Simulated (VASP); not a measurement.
# K2NaBiBr6 (Fm-3m) in VASP: single point with PBEsol

Aim: the single point of K2NaBiBr6 with PBEsol.

All numbers are computed with VASP 6.6.1; they aren't measurements. Logs are shortened: lines on timing, memory, paths and dates and some standing lists are left out, and cuts for length are marked.

## Step 1: The cell of the first run

Symmetry: Fm-3m, No. 225, cubic system. Conventional cell: a = 11.498 Å, b = 11.498 Å, c = 11.498 Å, α = 90.00°, β = 90.00°, γ = 90.00°. Within 5.3 Å of K (site symmetry -43m) lie 12 Br at 4.07 Å and 4 Na at 4.98 Å and 4 Bi at 4.98 Å. Na (site symmetry m-3m) has 6 Br at 2.89 Å within 3.8 Å. Bi (site symmetry m-3m) has 6 Br at 2.86 Å within 3.8 Å. Br (site symmetry 4mm) has 1 Bi at 2.86 Å and 1 Na at 2.89 Å within 3.8 Å.

## Step 2: Single point, PBEsol

File INCAR:

```
SYSTEM = K2NaBiBr6
ALGO = Normal
EDIFF = 1E-7
ENCUT = 520
GGA = PS
ISIF = 2
ISMEAR = 0
LASPH = .TRUE.
LCHARG = .TRUE.
LELF = .TRUE.
LREAL = .FALSE.
LVHAR = .TRUE.
LWAVE = .FALSE.
NBANDS = 52
NELM = 100
PREC = Accurate
SIGMA = 0.01
```

File KPOINTS:

```
k-points
0
G
  4 4 4
  0 0 0
```

File POSCAR:

```
K2NaBiBr6
1.0
    0.0000000000      5.7488560000      5.7488560000
    5.7488560000      0.0000000000      5.7488560000
    5.7488560000      5.7488560000      0.0000000000
K Na Bi Br
2 1 1 6
Direct
    0.7500000000      0.7500000000      0.7500000000
    0.2500000000      0.2500000000      0.2500000000
    0.5000000000      0.5000000000      0.5000000000
    0.0000000000      0.0000000000      0.0000000000
    0.7513470000      0.2486530000      0.2486530000
    0.2486530000      0.2486530000      0.7513470000
    0.2486530000      0.7513470000      0.7513470000
    0.2486530000      0.7513470000      0.2486530000
    0.7513470000      0.2486530000      0.7513470000
    0.7513470000      0.7513470000      0.2486530000
```

Potentials or basis: VASP PAW PBE potentials, release 64 (K_sv, Na_pv, Bi_d, Br).

Command:

```bash
> cat potpaw_PBE.64/K_sv/POTCAR potpaw_PBE.64/Na_pv/POTCAR potpaw_PBE.64/Bi_d/POTCAR potpaw_PBE.64/Br/POTCAR > POTCAR
> mpirun -np 1 vasp_std > vasp.out
```

OUTCAR:

```text
SYSTEM = K2NaBiBr6
   EDIFF = 1E-7
   ENCUT = 520
   GGA = PS
   ISIF = 2
   ISMEAR = 0
   LASPH = .TRUE.
   LREAL = .FALSE.
   NELM = 100
   PREC = Accurate

 ion  position               nearest neighbor table
   1  0.750  0.750  0.750-
   2  0.250  0.250  0.250-
   3  0.500  0.500  0.500-
   4  0.000  0.000  0.000-   5 2.86   6 2.86   7 2.86   8 2.86   9 2.86  10 2.86
   5  0.751  0.249  0.249-   4 2.86
   6  0.249  0.249  0.751-   4 2.86
   7  0.249  0.751  0.751-   4 2.86
   8  0.249  0.751  0.249-   4 2.86
   9  0.751  0.249  0.751-   4 2.86
  10  0.751  0.751  0.249-   4 2.86

  LATTYP: Found a face centered cubic cell.
 ALAT       =    11.4977120000

  Lattice vectors:

 A1 = (   0.0000000000,   5.7488560000,   5.7488560000)
 A2 = (   5.7488560000,   0.0000000000,   5.7488560000)
 A3 = (   5.7488560000,   5.7488560000,   0.0000000000)

Analysis of symmetry for initial positions (statically):
=====================================================================
 Subroutine PRICEL returns:
 Original cell was already a primitive cell.

 Routine SETGRP: Setting up the symmetry group for a
 face centered cubic supercell.

 Subroutine GETGRP returns: Found 48 space group operations
 (whereof 48 operations were pure point group operations)
 out of a pool of 48 trial point group operations.

The static configuration has the point symmetry O_h .

Analysis of symmetry for dynamics (positions and initial velocities):
=====================================================================
 Subroutine PRICEL returns:
 Original cell was already a primitive cell.

 Routine SETGRP: Setting up the symmetry group for a
 face centered cubic supercell.

 Subroutine GETGRP returns: Found 48 space group operations
 (whereof 48 operations were pure point group operations)
 out of a pool of 48 trial point group operations.

The dynamic configuration has the point symmetry O_h .

 Subroutine INISYM returns: Found 48 space group operations
 (whereof 48 operations are pure point group operations),
 and found     1 'primitive' translations

----------------------------------------------------------------------------------------

                                     Primitive cell

  volume of cell :     379.9919

  direct lattice vectors                    reciprocal lattice vectors
     0.000000000  5.748856000  5.748856000    -0.086973826  0.086973826  0.086973826
     5.748856000  0.000000000  5.748856000     0.086973826 -0.086973826  0.086973826
     5.748856000  5.748856000  0.000000000     0.086973826  0.086973826 -0.086973826

  length of vectors
     8.130110123  8.130110123  8.130110123     0.150643085  0.150643085  0.150643085

  position of ions in fractional coordinates (direct lattice)
     0.750000000  0.750000000  0.750000000
     0.250000000  0.250000000  0.250000000
     0.500000000  0.500000000  0.500000000
     0.000000000  0.000000000  0.000000000
     0.751347000  0.248653000  0.248653000
     0.248653000  0.248653000  0.751347000
     0.248653000  0.751347000  0.751347000
     0.248653000  0.751347000  0.248653000
     0.751347000  0.248653000  0.751347000
     0.751347000  0.751347000  0.248653000

  ion indices of the primitive-cell ions
   primitive index   ion index
                 1           1
                 2           2
                 3           3
                 4           4
                 5           5
                 6           6
                 7           7
                 8           8
                 9           9
                10          10

----------------------------------------------------------------------------------------

 KPOINTS: k-points

Automatic generation of k-mesh.
 Grid dimensions read from file:
 generate k-points for:    4    4    4

 Generating k-lattice:

  Cartesian coordinates                     Fractional coordinates (reciprocal lattice)
    -0.021743456  0.021743456  0.021743456     0.250000000  0.000000000  0.000000000
     0.021743456 -0.021743456  0.021743456     0.000000000  0.250000000  0.000000000
     0.021743456  0.021743456 -0.021743456     0.000000000  0.000000000  0.250000000

  Length of vectors
     0.037660771  0.037660771  0.037660771

  Shift w.r.t. Gamma in fractional coordinates (k-lattice)
     0.000000000  0.000000000  0.000000000

 Subroutine IBZKPT returns following result:
 ===========================================

 Found      8 irreducible k-points:

 Following reciprocal coordinates:
            Coordinates               Weight
  0.000000  0.000000  0.000000      1.000000
  0.250000  0.000000  0.000000      8.000000
  0.500000  0.000000  0.000000      4.000000
  0.250000  0.250000  0.000000      6.000000
  0.500000  0.250000  0.000000     24.000000
 -0.250000  0.250000  0.000000     12.000000
  0.500000  0.500000  0.000000      3.000000
 -0.250000  0.500000  0.250000      6.000000
   k-points           NKPTS =      8   k-points in BZ     NKDIM =      8   number of bands    NBANDS=     52
   number of dos      NEDOS =    301   number of ions     NIONS =     10
   total plane-waves  NPLWV = 216000
   dimension x,y,z NGX =    60 NGY =   60 NGZ =   60
   dimension x,y,z NGXF=   120 NGYF=  120 NGZF=  120
   ions per type =               2   1   1   6
   NGX,Y,Z   is equivalent  to a cutoff of  12.27, 12.27, 12.27 a.u.
   NGXF,Y,Z  is equivalent  to a cutoff of  24.54, 24.54, 24.54 a.u.
 SYSTEM =  K2NaBiBr6
   PREC   = accura    normal or accurate (medium, high low for compatibility)
   ISTART =      0    job   : 0-new  1-cont  2-samecut
   ICHARG =      2    charge: 1-file 2-atom 10-const
   ISPIN  =      1    spin polarized calculation?
   LNONCOLLINEAR =      F non collinear calculations
   LSORBIT =      F    spin-orbit coupling
   LASPH  =      T    aspherical Exc in radial PAW
   ENCUT  =  520.0 eV  38.22 Ry    6.18 a.u.  15.12 15.12 15.12*2*pi/ulx,y,z
   NELM   =    100;   NELMIN=  2; NELMDL= -5     # of ELM steps
   EDIFF  = 0.1E-06   stopping-criterion for ELM
   LREAL  =      F    real-space projection
   EDIFFG = 0.1E-05   stopping-criterion for IOM
   NSW    =      0    number of steps for IOM
   IBRION =     -1    ionic relax: 0-MD 1-quasi-New 2-CG
   NFREE  =      0    steps in history (QN), initial steepest desc. (CG)
   ISIF   =      2    stress and relaxation
   ISYM   =      2    0-nonsym 1-usesym 2-fastsym
   POTIM  = 0.5000    time-step for ionic-motion
   TEBEG  =    0.0;   TEEND  =   0.0 temperature during run
   PSTRESS=    0.0 pullay stress
   NELECT =      82.0000    total number of electrons
   NUPDOWN=      -1.0000    fix difference up-down
   EMIN   =  10.00;   EMAX   =-10.00  energy-range for DOS
   EFERMI =   0.00;   METHOD = LEGACY
   ISMEAR =     0;   SIGMA  =   0.01  broadening in eV -4-tet -1-fermi 0-gaus
   EFERMI_NEDOS =   21; number of points for ismear=-14 and -15
   IALGO  =     38    algorithm
   IMIX   =      4    mixing-type and parameters
     AMIX     =   0.40;   BMIX     =  1.00
     AMIX_MAG =   1.60;   BMIX_MAG =  1.00
  volume/ion in A,a.u.               =      38.00       256.43
  Fermi-wavevector in a.u.,A,eV,Ry     =   0.981947  1.855611 13.119007  0.964220
  Thomas-Fermi vector in A             =   2.112992
   LORBIT       =      0    0 simple, 1 ext, 2 COOP (PROOUT), +10 PAW based schemes
   GGA     = PS    functional components
   LHFCALC =     F    Hartree Fock is set to
   AEXX    =    0.0000 exact exchange contribution
   IVDW    =     0    specifies the selected vdW correction
   LEPSILON=     F    determine dielectric tensor
   LRPA    =     F    only Hartree local field effects (RPA)
 non-spin polarized calculation
 Gauss-broadening in eV      SIGMA  =   0.01
  energy-cutoff  :      520.00
  volume of cell :      379.99
 maximum number of plane-waves:     10272
   NGX = 31   NGY = 31   NGZ = 31

 number of electron      81.9999983 magnetization

 Free energy of the ion-electron system (eV)
  ---------------------------------------------------
  ext. energy  EPLUGINS =         0.00000000
  ---------------------------------------------------
  free energy    TOTEN  =       -31.54943162 eV

  energy without entropy =      -31.54943162  energy(sigma->0) =      -31.54943162

 E-fermi :  -0.8830     XC(G=0):  -7.3889

 val. band max:       -0.9317329472   @ k =  -0.2500   0.5000   0.2500
 cond. band min:       2.0481410652   @ k =   0.5000   0.0000   0.0000
 fundamental gap:      2.9798740124
 Fermi energy:        -0.8830067942

 k-point     1 :       0.0000    0.0000    0.0000
  band No.  band energies     occupation
      1     -29.9514      2.00000
      2     -29.9512      2.00000
      3     -23.0082      2.00000
      4     -23.0082      2.00000
      5     -22.9797      2.00000
      6     -22.9797      2.00000
[... 44 lines left out ...]
     51       5.8108      0.00000
     52       6.2569      0.00000

 k-point     2 :       0.2500    0.0000    0.0000
  band No.  band energies     occupation
      1     -29.9514      2.00000
      2     -29.9512      2.00000
      3     -23.0082      2.00000
      4     -23.0082      2.00000
      5     -22.9797      2.00000
      6     -22.9797      2.00000
[... 44 lines left out ...]
     51       6.0905      0.00000
     52       6.1059      0.00000

 k-point     3 :       0.5000    0.0000    0.0000
  band No.  band energies     occupation
      1     -29.9513      2.00000
      2     -29.9513      2.00000
      3     -23.0082      2.00000
      4     -23.0082      2.00000
      5     -22.9797      2.00000
      6     -22.9797      2.00000
[... 44 lines left out ...]
     51       6.0823      0.00000
     52       6.0823      0.00000
[... 166 lines left out ...]
 k-point     7 :       0.5000    0.5000    0.0000
  band No.  band energies     occupation
      1     -29.9513      2.00000
      2     -29.9513      2.00000
      3     -23.0082      2.00000
      4     -23.0082      2.00000
      5     -22.9797      2.00000
      6     -22.9797      2.00000
[... 44 lines left out ...]
     51       6.3665      0.00000
     52       6.5428      0.00000

 k-point     8 :      -0.2500    0.5000    0.2500
  band No.  band energies     occupation
      1     -29.9513      2.00000
      2     -29.9513      2.00000
      3     -23.0082      2.00000
      4     -23.0082      2.00000
      5     -22.9797      2.00000
      6     -22.9797      2.00000
[... 44 lines left out ...]
     51       6.5518      0.00000
     52       6.6049      0.00000

------------------------ aborting loop because EDIFF is reached ----------------------------------------

  FORCE on cell =-STRESS in cart. coord.  units (eV):
  Direction    XX          YY          ZZ          XY          YZ          ZX
  --------------------------------------------------------------------------------------
  -------------------------------------------------------------------------------------
  Total       -2.3496293     -2.3496293     -2.3496293      0.0000000      0.0000000      0.0000000
  in kB       -9.9068515     -9.9068515     -9.9068515      0.0000000      0.0000000      0.0000000
  external PRESSURE =      -9.9068515 kB  Pullay stress =       0.0000000 kB

 VOLUME and BASIS-vectors are now :
 -----------------------------------------------------------------------------
  energy-cutoff  :      520.00
  volume of cell :      379.99
      direct lattice vectors                 reciprocal lattice vectors
     0.000000000  5.748856000  5.748856000    -0.086973826  0.086973826  0.086973826
     5.748856000  0.000000000  5.748856000     0.086973826 -0.086973826  0.086973826
     5.748856000  5.748856000  0.000000000     0.086973826  0.086973826 -0.086973826

 POSITION                                       TOTAL-FORCE (eV/Angst)
 -----------------------------------------------------------------------------------
      8.62328      8.62328      8.62328         0.000000      0.000000      0.000000
      2.87443      2.87443      2.87443        -0.000000      0.000000     -0.000000
      5.74886      5.74886      5.74886         0.000000      0.000000      0.000000
      0.00000      0.00000      0.00000         0.000000      0.000000      0.000000
      2.85894      5.74886      5.74886        -0.135245      0.000000      0.000000
      5.74886      5.74886      2.85894         0.000000      0.000000     -0.135245
      8.63877      5.74886      5.74886         0.135245      0.000000      0.000000
      5.74886      2.85894      5.74886         0.000000     -0.135245      0.000000
      5.74886      8.63877      5.74886         0.000000      0.135245      0.000000
      5.74886      5.74886      8.63877         0.000000      0.000000      0.135245
 -----------------------------------------------------------------------------------
    total drift:                               -0.000000      0.000000      0.000000

  FREE ENERGIE OF THE ION-ELECTRON SYSTEM (eV)
  ---------------------------------------------------
  free  energy   TOTEN  =       -31.5494316201 eV

  energy  without entropy=      -31.5494316201  energy(sigma->0) =      -31.54943162
```

It took 4 min on 1 thread of Intel Xeon Platinum 8488C (Sapphire Rapids), shared host; peak memory 0.59 GiB.

Results:

```yaml
Free_energy: -31.5494 eV
Pressure: -1.0 GPa
Largest_force: 0.135 eV/Å
Band_gap_on_the_k_mesh: 2.98 eV, indirect (least direct gap 3.17 eV)
```

Forces on the atoms (eV/Å):
```
K    0.000  0.000  0.000
K    0.000  0.000  0.000
Na   0.000  0.000  0.000
Bi   0.000  0.000  0.000
Br  -0.135  0.000  0.000
Br   0.000  0.000 -0.135
Br   0.135  0.000  0.000
Br   0.000 -0.135  0.000
Br   0.000  0.135  0.000
Br   0.000  0.000  0.135
```

Levels at points of the mesh, in eV from the valence-band top:
```tsv
k point	band 37	band 38	band 39	band 40	band 41	band 42	band 43	band 44	band 45	band 46
(0.00, 0.00, 0.00)	-0.56	-0.56	-0.10	-0.10	-0.10	3.46	3.46	3.46	3.89	5.13
(0.50, 0.00, 0.00)	-0.42	-0.37	-0.37	-0.35	-0.19	2.98	4.18	4.18	5.20	5.35
(0.50, 0.50, 0.00)	-0.77	-0.60	-0.60	-0.11	-0.02	3.86	3.86	4.14	5.60	5.76
```

Caveat: the PAW data sets were made with another functional, which shifts forces and pressure a little; spin-orbit coupling is left out, which moves the levels of the heavy elements.
